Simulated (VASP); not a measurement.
# Ba16O15 (a cell with a defect) in VASP: relaxation of the atoms with PBE

Aim: the relaxation of the atoms of Ba16O15 (a cell with a defect) with PBE.

Program: VASP 6.6.1. These are calculated values, not measurements. Logs are shortened: lines on timing, memory, paths and dates and some standing lists are left out, and cuts for length are marked.

## (1) The cell of the first run

The cell holds a defect, 31 atoms: a = 9.653 Å, b = 9.653 Å, c = 9.653 Å, α = 109.47°, β = 109.47°, γ = 109.47°.

## (2) Relaxation of the atoms, PBE, collinear spin, zero start

Contents of INCAR:

```
PREC = Accurate ; ENCUT = 520
EDIFF = 1E-6 ; ISMEAR = -1
SIGMA = 0.01 ; LREAL = Auto
LASPH = T ; NELM = 150
ALGO = Normal ; ISIF = 2
LWAVE = F ; LCHARG = F
ISPIN = 2 ; MAGMOM = 0 0 0 0 0 0 0 0 0 0 0 0 0 0 0 0 0 0 0 0 0 0 0 0 0 0 0 0 0 0 0
LORBIT = 11 ; NUPDOWN = 0.0
GGA = PE ; IBRION = 2
NSW = 100 ; EDIFFG = -0.02
NCORE = 4
```

Contents of KPOINTS:

```
Automatic mesh
0
Gamma
  1 1 1
```

Contents of POSCAR:

```
Ba16O15
1.0
   -5.5733235000      5.5733235000      5.5733235000
    5.5733235000     -5.5733235000      5.5733235000
    5.5733235000      5.5733235000     -5.5733235000
Ba O
16 15
Direct
    0.0000000000      0.0000000000      0.0000000000
    0.0000000000      0.2500000000      0.7500000000
    0.0000000000      0.5000000000      0.5000000000
    0.0000000000      0.7500000000      0.2500000000
    0.2500000000      0.0000000000      0.7500000000
    0.2500000000      0.2500000000      0.5000000000
    0.2500000000      0.5000000000      0.2500000000
    0.2500000000      0.7500000000      0.0000000000
    0.5000000000      0.0000000000      0.5000000000
    0.5000000000      0.2500000000      0.2500000000
    0.5000000000      0.5000000000      0.0000000000
    0.5000000000      0.7500000000      0.7500000000
    0.7500000000      0.0000000000      0.2500000000
    0.7500000000      0.2500000000      0.0000000000
    0.7500000000      0.5000000000      0.7500000000
    0.7500000000      0.7500000000      0.5000000000
    0.0000000000      0.0000000000      0.5000000000
    0.0000000000      0.2500000000      0.2500000000
    0.0000000000      0.5000000000      0.0000000000
    0.0000000000      0.7500000000      0.7500000000
    0.2500000000      0.0000000000      0.2500000000
    0.2500000000      0.2500000000      0.0000000000
    0.2500000000      0.5000000000      0.7500000000
    0.2500000000      0.7500000000      0.5000000000
    0.5000000000      0.0000000000      0.0000000000
    0.5000000000      0.2500000000      0.7500000000
    0.5000000000      0.7500000000      0.2500000000
    0.7500000000      0.0000000000      0.7500000000
    0.7500000000      0.2500000000      0.5000000000
    0.7500000000      0.5000000000      0.2500000000
    0.7500000000      0.7500000000      0.0000000000
```

Potentials or basis: VASP PAW PBE potentials, release 64 (Ba_sv, O).

Run with:

```bash
cat potpaw_PBE.64/Ba_sv/POTCAR potpaw_PBE.64/O/POTCAR > POTCAR
mpirun -np 4 vasp_gam > vasp.out
```

OUTCAR:

```text
PREC = Accurate
   ENCUT = 520
   EDIFF = 1E-6
   ISMEAR = -1
   LREAL = Auto
   LASPH = T
   NELM = 150
   ISIF = 2
   ISPIN = 2
   LORBIT = 11
   NUPDOWN = 0.0
   GGA = PE
   IBRION = 2
   NSW = 100
   EDIFFG = -0.02

 ion  position               nearest neighbor table
   1  0.000  0.000  0.000-  18 2.79  20 2.79  21 2.79  22 2.79  28 2.79  31 2.79   7 3.94  10 3.94
                            15 3.94  12 3.94   6 3.94   2 3.94   8 3.94   4 3.94  13 3.94  16 3.94
   2  0.000  0.250  0.750-  17 2.79  19 2.79  22 2.79  23 2.79  28 2.79  29 2.79   8 3.94  11 3.94
                            16 3.94   9 3.94   6 3.94   7 3.94   1 3.94   3 3.94  14 3.94  13 3.94
   3  0.000  0.500  0.500-  18 2.79  20 2.79  23 2.79  24 2.79  29 2.79  30 2.79   5 3.94  12 3.94
                            13 3.94  10 3.94   6 3.94   7 3.94   8 3.94   4 3.94  15 3.94  14 3.94
   4  0.000  0.750  0.250-  17 2.79  19 2.79  21 2.79  24 2.79  30 2.79  31 2.79   6 3.94   9 3.94
                            14 3.94  11 3.94   1 3.94   7 3.94   8 3.94   3 3.94  13 3.94  15 3.94
   5  0.250  0.000  0.750-  17 2.79  20 2.79  22 2.79  24 2.79  25 2.79  26 2.79  11 3.94  14 3.94
                             3 3.94  16 3.94   8 3.94   9 3.94  10 3.94   1 3.94  12 3.94   4 3.94
   6  0.250  0.250  0.500-  17 2.79  18 2.79  21 2.79  23 2.79  26 2.79  15 3.94  12 3.94   4 3.94
                            13 3.94   5 3.94   7 3.94   9 3.94  10 3.94  11 3.94   1 3.94   2 3.94
   7  0.250  0.500  0.250-  18 2.79  19 2.79  22 2.79  24 2.79  27 2.79  16 3.94   9 3.94   1 3.94
                            14 3.94   6 3.94   8 3.94   3 3.94  10 3.94  11 3.94   2 3.94  12 3.94
   8  0.250  0.750  0.000-  19 2.79  20 2.79  21 2.79  23 2.79  25 2.79  27 2.79  10 3.94  13 3.94
                             2 3.94  15 3.94   7 3.94   9 3.94   1 3.94  11 3.94  12 3.94   3 3.94
   9  0.500  0.000  0.500-  21 2.79  24 2.79  26 2.79  27 2.79  28 2.79  29 2.79   2 3.94  15 3.94
[... 16 lines left out ...]
  18  0.000  0.250  0.250-   1 2.79   3 2.79   6 2.79   7 2.79  13 2.79  14 2.79
  19  0.000  0.500  0.000-   2 2.79   4 2.79   7 2.79   8 2.79  14 2.79  15 2.79
  20  0.000  0.750  0.750-   1 2.79   3 2.79   5 2.79   8 2.79  15 2.79  16 2.79
  21  0.250  0.000  0.250-   1 2.79   4 2.79   6 2.79   8 2.79   9 2.79  10 2.79
  22  0.250  0.250  0.000-   1 2.79   2 2.79   5 2.79   7 2.79  10 2.79  11 2.79
  23  0.250  0.500  0.750-   2 2.79   3 2.79   6 2.79   8 2.79  11 2.79  12 2.79
  24  0.250  0.750  0.500-   3 2.79   4 2.79   5 2.79   7 2.79   9 2.79  12 2.79
  25  0.500  0.000  0.000-   5 2.79   8 2.79  10 2.79  12 2.79  13 2.79  14 2.79
  26  0.500  0.250  0.750-   5 2.79   6 2.79   9 2.79  11 2.79  14 2.79  15 2.79
  27  0.500  0.750  0.250-   7 2.79   8 2.79   9 2.79  11 2.79  13 2.79  16 2.79
  28  0.750  0.000  0.750-   1 2.79   2 2.79   9 2.79  12 2.79  14 2.79  16 2.79
  29  0.750  0.250  0.500-   2 2.79   3 2.79   9 2.79  10 2.79  13 2.79  15 2.79
  30  0.750  0.500  0.250-   3 2.79   4 2.79  10 2.79  11 2.79  14 2.79  16 2.79
  31  0.750  0.750  0.000-   1 2.79   4 2.79  11 2.79  12 2.79  13 2.79  15 2.79

  LATTYP: Found a body centered cubic cell.
 ALAT       =    11.1466470000

  Lattice vectors:

 A1 = (  -5.5733235000,   5.5733235000,   5.5733235000)
 A2 = (   5.5733235000,  -5.5733235000,   5.5733235000)
 A3 = (   5.5733235000,   5.5733235000,  -5.5733235000)

Analysis of symmetry for initial positions (statically):
=====================================================================
 Subroutine PRICEL returns:
 Original cell was already a primitive cell.

 Routine SETGRP: Setting up the symmetry group for a
 body centered cubic supercell.

 Subroutine GETGRP returns: Found 48 space group operations
 (whereof 12 operations were pure point group operations)
 out of a pool of 48 trial point group operations.

The static configuration has the point symmetry D_3d.
 The point group associated with its full space group is O_h .

Analysis of symmetry for dynamics (positions and initial velocities):
=====================================================================
 Subroutine PRICEL returns:
 Original cell was already a primitive cell.

 Routine SETGRP: Setting up the symmetry group for a
 body centered cubic supercell.

 Subroutine GETGRP returns: Found 48 space group operations
 (whereof 12 operations were pure point group operations)
 out of a pool of 48 trial point group operations.

The dynamic configuration has the point symmetry D_3d.
 The point group associated with its full space group is O_h .

Analysis of structural, dynamic, and magnetic symmetry:
=====================================================================
 Subroutine PRICEL returns:
 Original cell was already a primitive cell.

 Routine SETGRP: Setting up the symmetry group for a
 body centered cubic supercell.

 Subroutine GETGRP returns: Found 48 space group operations
[... 136 lines left out ...]
   ENCUT  =  520.0 eV  38.22 Ry    6.18 a.u.  17.95 17.95 17.95*2*pi/ulx,y,z
   NELM   =    150;   NELMIN=  2; NELMDL= -5     # of ELM steps
   EDIFF  = 0.1E-05   stopping-criterion for ELM
   LREAL  =      T    real-space projection
   EDIFFG = -.2E-01   stopping-criterion for IOM
   NSW    =    100    number of steps for IOM
   IBRION =      2    ionic relax: 0-MD 1-quasi-New 2-CG
   NFREE  =      1    steps in history (QN), initial steepest desc. (CG)
   ISIF   =      2    stress and relaxation
   ISYM   =      2    0-nonsym 1-usesym 2-fastsym
   POTIM  = 0.5000    time-step for ionic-motion
   TEBEG  =    0.0;   TEEND  =   0.0 temperature during run
   PSTRESS=    0.0 pullay stress
   NELECT =     250.0000    total number of electrons
   NUPDOWN=       0.0000    fix difference up-down
   EMIN   =  10.00;   EMAX   =-10.00  energy-range for DOS
   EFERMI =   0.00;   METHOD = LEGACY
   ISMEAR =    -1;   SIGMA  =   0.01  broadening in eV -4-tet -1-fermi 0-gaus
   EFERMI_NEDOS =   21; number of points for ismear=-14 and -15
   IALGO  =     38    algorithm
   IMIX   =      4    mixing-type and parameters
     AMIX     =   0.40;   BMIX     =  1.00
     AMIX_MAG =   1.60;   BMIX_MAG =  1.00
  volume/ion in A,a.u.               =      22.34       150.74
  Fermi-wavevector in a.u.,A,eV,Ry     =   1.165701  2.202856 18.488404  1.358859
  Thomas-Fermi vector in A             =   2.302224
   LORBIT       =     11    0 simple, 1 ext, 2 COOP (PROOUT), +10 PAW based schemes
   GGA     = PE    functional components
   LHFCALC =     F    Hartree Fock is set to
   AEXX    =    0.0000 exact exchange contribution
   IVDW    =     0    specifies the selected vdW correction
   LEPSILON=     F    determine dielectric tensor
   LRPA    =     F    only Hartree local field effects (RPA)
 conjugate gradient relaxation of ions
 spin polarized calculation
  energy-cutoff  :      520.00
  volume of cell :      692.47
 maximum number of plane-waves:      9303
 NGX is ok and might be reduce to    70
   NGX = 35   NGY = 35   NGZ = 35

--------------------------------------- Ionic step        1  -------------------------------------------

 number of electron     250.0000060 magnetization      -0.0000000

 number of electron     250.0000060 magnetization       0.0000000

 Free energy of the ion-electron system (eV)
  ---------------------------------------------------
  ext. energy  EPLUGINS =         0.00000000
  ---------------------------------------------------
  free energy    TOTEN  =      -176.38467227 eV

  energy without entropy =     -176.37398702  energy(sigma->0) =     -176.37932964

------------------------ aborting loop because EDIFF is reached ----------------------------------------

  FORCE on cell =-STRESS in cart. coord.  units (eV):
  Direction    XX          YY          ZZ          XY          YZ          ZX
  --------------------------------------------------------------------------------------
  -------------------------------------------------------------------------------------
  Total       13.5711023     13.5711023     13.5711023     -0.0000000     -0.0000000     -0.0000000
  in kB       31.3995163     31.3995163     31.3995163     -0.0000000     -0.0000000     -0.0000000
  external PRESSURE =      31.3995163 kB  Pullay stress =       0.0000000 kB
[... 389 lines left out ...]
 number of electron     250.0000059 magnetization      -0.0000000

 number of electron     250.0000059 magnetization       0.0000000

 Free energy of the ion-electron system (eV)
  ---------------------------------------------------
  ext. energy  EPLUGINS =         0.00000000
  ---------------------------------------------------
  free energy    TOTEN  =      -176.57336212 eV

  energy without entropy =     -176.54768257  energy(sigma->0) =     -176.56052235

 E-fermi :   3.6618     XC(G=0):  -9.4847

 val. band max:        3.6488158966   @ k =   0.0000   0.0000   0.0000
 cond. band min:       3.6875227421   @ k =   0.0000   0.0000   0.0000
 fundamental gap:      0.0387068455
 Fermi energy:         3.6617358310

 spin component 1

 k-point     1 :       0.0000    0.0000    0.0000
  band No.  band energies     occupation
      1     -24.2584      1.00000
      2     -24.0688      1.00000
      3     -24.0688      1.00000
      4     -24.0549      1.00000
      5     -24.0549      1.00000
      6     -24.0549      1.00000
[... 129 lines left out ...]
    136       6.3604      0.00000
    137       6.3604      0.00000
 Fermi energy:         3.6618437142

 spin component 2

 k-point     1 :       0.0000    0.0000    0.0000
  band No.  band energies     occupation
      1     -24.2584      1.00000
      2     -24.0688      1.00000
      3     -24.0688      1.00000
      4     -24.0549      1.00000
      5     -24.0549      1.00000
      6     -24.0549      1.00000
[... 129 lines left out ...]
    136       6.3604      0.00000
    137       6.3604      0.00000
 [bands above 137 left out]

------------------------ aborting loop because EDIFF is reached ----------------------------------------

  FORCE on cell =-STRESS in cart. coord.  units (eV):
  Direction    XX          YY          ZZ          XY          YZ          ZX
  --------------------------------------------------------------------------------------
  -------------------------------------------------------------------------------------
  Total       13.8043405     13.8043405     13.8043405     -0.0000000     -0.0000000     -0.0000000
  in kB       31.9391605     31.9391605     31.9391605     -0.0000000     -0.0000000     -0.0000000
  external PRESSURE =      31.9391605 kB  Pullay stress =       0.0000000 kB
[... 46 lines left out ...]
  FREE ENERGIE OF THE ION-ELECTRON SYSTEM (eV)
  ---------------------------------------------------
  free  energy   TOTEN  =      -176.5733621230 eV

  energy  without entropy=     -176.5476825741  energy(sigma->0) =     -176.56052235

 reached required accuracy - stopping structural energy minimisation

 total charge

# of ion       s       p       d       tot
------------------------------------------
    1        2.013   5.633   0.319   7.966
    2        2.015   5.633   0.319   7.966
    3        2.013   5.633   0.319   7.966
    4        2.015   5.633   0.319   7.966
    5        2.015   5.633   0.319   7.966
    6        2.027   5.613   0.334   7.974
[... 23 lines left out ...]
   30        1.555   3.384   0.000   4.938
   31        1.555   3.384   0.000   4.938
--------------------------------------------------
tot         55.644 140.764   5.192 201.600

 magnetization (x)

# of ion       s       p       d       tot
------------------------------------------
    1        0.000  -0.000  -0.000  -0.000
    2        0.000  -0.000  -0.000  -0.000
    3        0.000  -0.000  -0.000  -0.000
    4        0.000  -0.000  -0.000  -0.000
    5        0.000  -0.000  -0.000  -0.000
    6        0.000   0.000  -0.000   0.000
[... 23 lines left out ...]
   30        0.000   0.000   0.000   0.000
   31        0.000   0.000   0.000   0.000
--------------------------------------------------
tot          0.000   0.000  -0.001  -0.000
```

It took 12 min on 4 MPI ranks of Intel Xeon Platinum 8259CL at 2.50GHz (Skylake/Cascade Lake), shared host; peak memory 0.38 GiB.

Results:

* Free energy: -176.5734 eV
* Energy gained by relaxing: 6.1 meV/atom
* Ionic steps: 7
* Pressure after relaxing: 3.2 GPa
* Largest force after relaxing: 0.014 eV/Å
* Net moment: 0.00 μB per cell
* Valence electrons inside the program's atomic spheres: Ba 7.97; O 4.95, 4.94 (each value once)

Forces on the atoms (eV/Å):
```
Ba   0.000  0.000  0.000
Ba   0.000  0.000  0.000
Ba   0.000  0.000  0.000
Ba   0.000  0.000  0.000
Ba   0.000  0.000  0.000
Ba   0.000  0.000 -0.014
Ba   0.000 -0.014  0.000
Ba   0.000  0.000  0.000
Ba   0.000  0.000  0.000
Ba  -0.014  0.000  0.000
Ba   0.000  0.000  0.000
Ba   0.014  0.000  0.000
Ba   0.000  0.000  0.000
Ba   0.000  0.000  0.000
Ba   0.000  0.014  0.000
Ba   0.000  0.000  0.014
O    0.000  0.000  0.000
O    0.000 -0.007 -0.007
O    0.000  0.000  0.000
O    0.000  0.007  0.007
O   -0.007  0.000 -0.007
O   -0.007 -0.007  0.000
O    0.007  0.000 -0.007
O    0.007 -0.007  0.000
O    0.000  0.000  0.000
O    0.000  0.007 -0.007
O    0.000 -0.007  0.007
O    0.007  0.000  0.007
O   -0.007  0.007  0.000
O   -0.007  0.000  0.007
O    0.007  0.007  0.000
```

The path:
```
step  energy change (eV)  largest force (eV/Å)  pressure (GPa)
   1              0.0000                0.6427            3.14
   2             -0.1033                0.4320            3.16
   3             -0.1862                0.0432            3.17
   4             -0.1870                0.0369            3.17
   5             -0.1870                0.0356            3.17
   6             -0.1879                0.0213            3.18
   7             -0.1887                0.0142            3.19
```

Final structure:
```
Ba O
1.0
    -5.57332    5.57332    5.57332
     5.57332   -5.57332    5.57332
     5.57332    5.57332   -5.57332
Ba O
16 15
Direct
  0.00000 0.00000 0.00000
  0.00000 0.25000 0.75000
  0.00000 0.50000 0.50000
  0.00000 0.75000 0.25000
  0.25000 0.00000 0.75000
  0.24150 0.24150 0.50000
  0.24150 0.50000 0.24150
  0.25000 0.75000 0.00000
  0.50000 0.00000 0.50000
  0.50000 0.24150 0.24150
  0.50000 0.50000 0.00000
  0.50000 0.75850 0.75850
  0.75000 0.00000 0.25000
  0.75000 0.25000 0.00000
  0.75850 0.50000 0.75850
  0.75850 0.75850 0.50000
  0.00000 0.00000 0.50000
  0.00096 0.25048 0.25048
  0.00000 0.50000 0.00000
  0.99904 0.74952 0.74952
  0.25048 0.00096 0.25048
  0.25048 0.25048 0.00096
  0.25048 0.50000 0.74952
  0.25048 0.74952 0.50000
  0.50000 0.00000 0.00000
  0.50000 0.25048 0.74952
  0.50000 0.74952 0.25048
  0.74952 0.99904 0.74952
  0.74952 0.25048 0.50000
  0.74952 0.50000 0.25048
  0.74952 0.74952 0.99904
```

Caveat: the k points lie up to 0.80 Å⁻¹ apart; spin-orbit coupling is left out, which moves the levels of the heavy elements; the total moment is fixed, so each spin has its own Fermi level.
